Platinum diselenide, PtSe$_2$, is a layered crystal whose electronic character changes with the number of layers. Raman lines offer a quick check that a grown film is the diselenide. The ideal 1T crystal has two first-order Raman modes, the in-plane $E_g$ and the out-of-plane $A_{1g}$.

For these modes an experienced practitioner would go straight to r2SCAN. It usually describes bond stiffness better than LDA or PBE, and a hybrid would cost far more for an uncertain gain in a nearly metallic crystal. With so few atoms, the extra work over PBE is affordable. The known risk is that r2SCAN lacks long-range dispersion between layers. PBE+D3(BJ) includes it and serves as the check.

The measurements come from "Thermal Phase Control of Two-Dimensional Pt-Chalcogenide (Se and Te) Ultrathin Epitaxial Films and Nanocrystals" (2021, doi:10.1021/acs.chemmater.1c02163).

| quantity, as the paper describes it | measured | unit | conditions | method | source |
| --- | --- | --- | --- | --- | --- |
| Raman mode: lowest listed Raman peak | 179.9 | cm⁻¹ | room temperature | Raman, 532 nm | this paper |
| Raman mode: middle listed Raman peak | 208.9 | cm⁻¹ | room temperature | Raman, 532 nm | this paper |

The paper takes the whole spectrum as confirming PtSe$_2$, in agreement with earlier reports, but assigns no peak to a mode. The pairing used here takes the two lower peaks as the two Raman modes, the usual reading, and leaves a third peak, at 236.1 cm⁻¹, unexplained. The paper states no uncertainty or shift calibration for these peaks. Partial conversion to PtSe brings new peaks at 350–450 cm⁻¹, well away from the two compared here.

The VASP run relaxes the cell, then displaces atoms (`IBRION = 6`); no input line adds dispersion. In the output, modes 5 and 6 are the $E_g$ pair and mode 4 is $A_{1g}$. The acoustic modes lie within 0.03 cm⁻¹ of zero, as they should.

Input:

```
=== INCAR.step1 ===
SYSTEM = PtSe2
PREC = Accurate ; ENCUT = 600
EDIFF = 1E-8 ; ISMEAR = 0
SIGMA = 0.03 ; LREAL = .False.
LASPH = .True. ; NELM = 80
ALGO = Normal ; ISIF = 3
LWAVE = .False. ; LCHARG = .False.
METAGGA = R2SCAN ; LMIXTAU = .True.
KPAR = 2 ; IBRION = 2
NSW = 40 ; EDIFFG = -0.002
=== INCAR.step2 ===
SYSTEM = PtSe2
PREC = Accurate ; ENCUT = 600
EDIFF = 1E-8 ; ISMEAR = 0
SIGMA = 0.03 ; LREAL = .False.
LASPH = .True. ; NELM = 80
ALGO = Normal ; ISIF = 2
LWAVE = .False. ; LCHARG = .False.
METAGGA = R2SCAN ; LMIXTAU = .True.
KPAR = 2 ; IBRION = 6
NFREE = 2 ; POTIM = 0.015
NSW = 1
=== KPOINTS ===
regular mesh
0
Gamma
  9 9 5
  0 0 0
=== POSCAR at the start ===
PtSe2
1.0
    3.7188221290      0.0000000000      0.0000000000
   -1.8594110645      3.2205944359     -0.0000000000
    0.0000000000      0.0000000000      5.8111597518
  Pt              Se
     1     2
Direct
     0.0000000000000000    0.0000000000000000    0.0000000000000000
     0.3333333332999970    0.6666666667000030    0.2256189172748379
     0.6666666667000030    0.3333333332999970    0.7743810827251624
=== PAW datasets ===
Pt Se (PBE set)
[the cell comes from an earlier relaxation]
```

Command:

```
cp INCAR.step1 INCAR
mpirun -np 2 vasp_std > vasp.out
cp CONTCAR POSCAR
cp INCAR.step2 INCAR
mpirun -np 2 vasp_std > vasp.out
```

Printed output ([...] marks what is left out):

```
--- OSZICAR ---
[last line of the first step]
   1 F= -.81498561E+02 E0= -.81498561E+02  d E =-.814986E+02
--- OUTCAR ---
 Subroutine INISYM returns: Found 12 space group operations
 Found     50 irreducible k-points:
[...]
   1 f  =    6.893393 THz    43.312464 2PiTHz  229.938833 cm-1    28.508769 meV
   2 f  =    6.520617 THz    40.970248 2PiTHz  217.504387 cm-1    26.967095 meV
   3 f  =    6.520617 THz    40.970248 2PiTHz  217.504387 cm-1    26.967095 meV
   4 f  =    6.177053 THz    38.811570 2PiTHz  206.044316 cm-1    25.546228 meV
   5 f  =    5.309642 THz    33.361466 2PiTHz  177.110600 cm-1    21.958906 meV
   6 f  =    5.309642 THz    33.361466 2PiTHz  177.110600 cm-1    21.958906 meV
   7 f/i=    0.000115 THz     0.000721 2PiTHz    0.003830 cm-1     0.000475 meV
   8 f/i=    0.000859 THz     0.005398 2PiTHz    0.028659 cm-1     0.003553 meV
   9 f/i=    0.000859 THz     0.005398 2PiTHz    0.028659 cm-1     0.003553 meV
```

It took 29 min of wall time (58 min of CPU time) on 2 MPI ranks of Intel Xeon Platinum 8259CL at 2.50GHz (Skylake/Cascade Lake), shared host; peak memory 0.56 GiB.

Set against experiment, the two levels part on one mode only.

| quantity | unit | measured | r2SCAN: value, miss | PBE+D3(BJ): value, miss |
| --- | --- | --- | --- | --- |
| Eg Raman mode | cm⁻¹ | 179.9 | 177.1, −2.8 (−1.6 %) | 155.5, −24.4 (−13.6 %) |
| A1g Raman mode | cm⁻¹ | 208.9 | 206.0, −2.9 (−1.4 %) | 206.9, −2.0 (−0.9 %) |
| CPU time of the runs behind the values | min |  | 58 (Xeon 8259CL) | 13 (EPYC 7R13) |

r2SCAN comes within 3 cm⁻¹ on both modes, but on a wrong bulk crystal. Its $c$ axis is 5.811 Å, against 5.062 Å in the deposited starting cell, which is good to about 1 % at best. The layers are largely decoupled and the cell has a gap on the mesh used, whereas the paper finds even trilayers metallic. For the bulk this is a failure of the method, and the good $E_g$ is no proof of its quality. PBE+D3(BJ) errs the other way, with 4.82 Å.

LDA and rev-vdW-DF2 were run as well; PBE phonons were not finished in time.

| quantity | unit | measured | LDA: value, miss | rev-vdW-DF2: value, miss |
| --- | --- | --- | --- | --- |
| Eg Raman mode | cm⁻¹ | 179.9 | 153.9, −26.0 (−14.4 %) | 157.9, −22.0 (−12.2 %) |
| A1g Raman mode | cm⁻¹ | 208.9 | 210.8, +1.9 (+0.9 %) | 199.8, −9.1 (−4.4 %) |
| CPU time of the runs behind the values | min |  | 5.4 (Xeon 8488C) | 25 (Xeon 6975P) |

The three levels with closely bound layers put $E_g$ 22 to 26 cm⁻¹ too low, more than such functionals usually leave. Too short a $c$ axis is not the whole cause, since rev-vdW-DF2 gives 4.975 Å and misses almost as badly. Nor are long Pt–Se bonds: LDA's are shorter than r2SCAN's. Anharmonicity at room temperature, which typically lowers optical modes by 1–3 %, would make the true harmonic miss larger.

The runs themselves are suspect. These three cells are metallic, yet had a mesh and narrow smearing chosen for a semiconductor. A denser mesh would test this, although $A_{1g}$ shows no comparable damage. Exaggerated coupling between layers is the other candidate; PBE+D3(BJ) phonons in the r2SCAN cell would probe it.

On $A_{1g}$, LDA and PBE+D3(BJ) came slightly nearer than r2SCAN, by less than the thermal allowance. All three other levels also took less CPU time than r2SCAN, though on different processors, so the ratios are only rough.

The measured film may be only a few layers thick, and its weaker coupling could shift the modes by a few cm⁻¹. The paper finds gaps of 1.8 and 0.6 eV in one and two layers, so r2SCAN's decoupled cell may owe its good $E_g$ to resembling such a film. Thickness cannot excuse the low $E_g$ values, however: bulk crystals, as recalled, show this mode only a few cm⁻¹ below the film's value. The measurement can therefore reject an $E_g$ near 155 cm⁻¹, but cannot validate r2SCAN for the bulk. Nor can it identify the third peak. An infrared mode made visible by defects or the surface is a plausible source: r2SCAN, in its stretched cell, puts the transverse $A_{2u}$ mode at 229.9 cm⁻¹, the other levels put it at 214 to 219 cm⁻¹, and in a film with a gap its longitudinal partner would lie higher. No run here gives the position of that partner, so the assignment stays open.
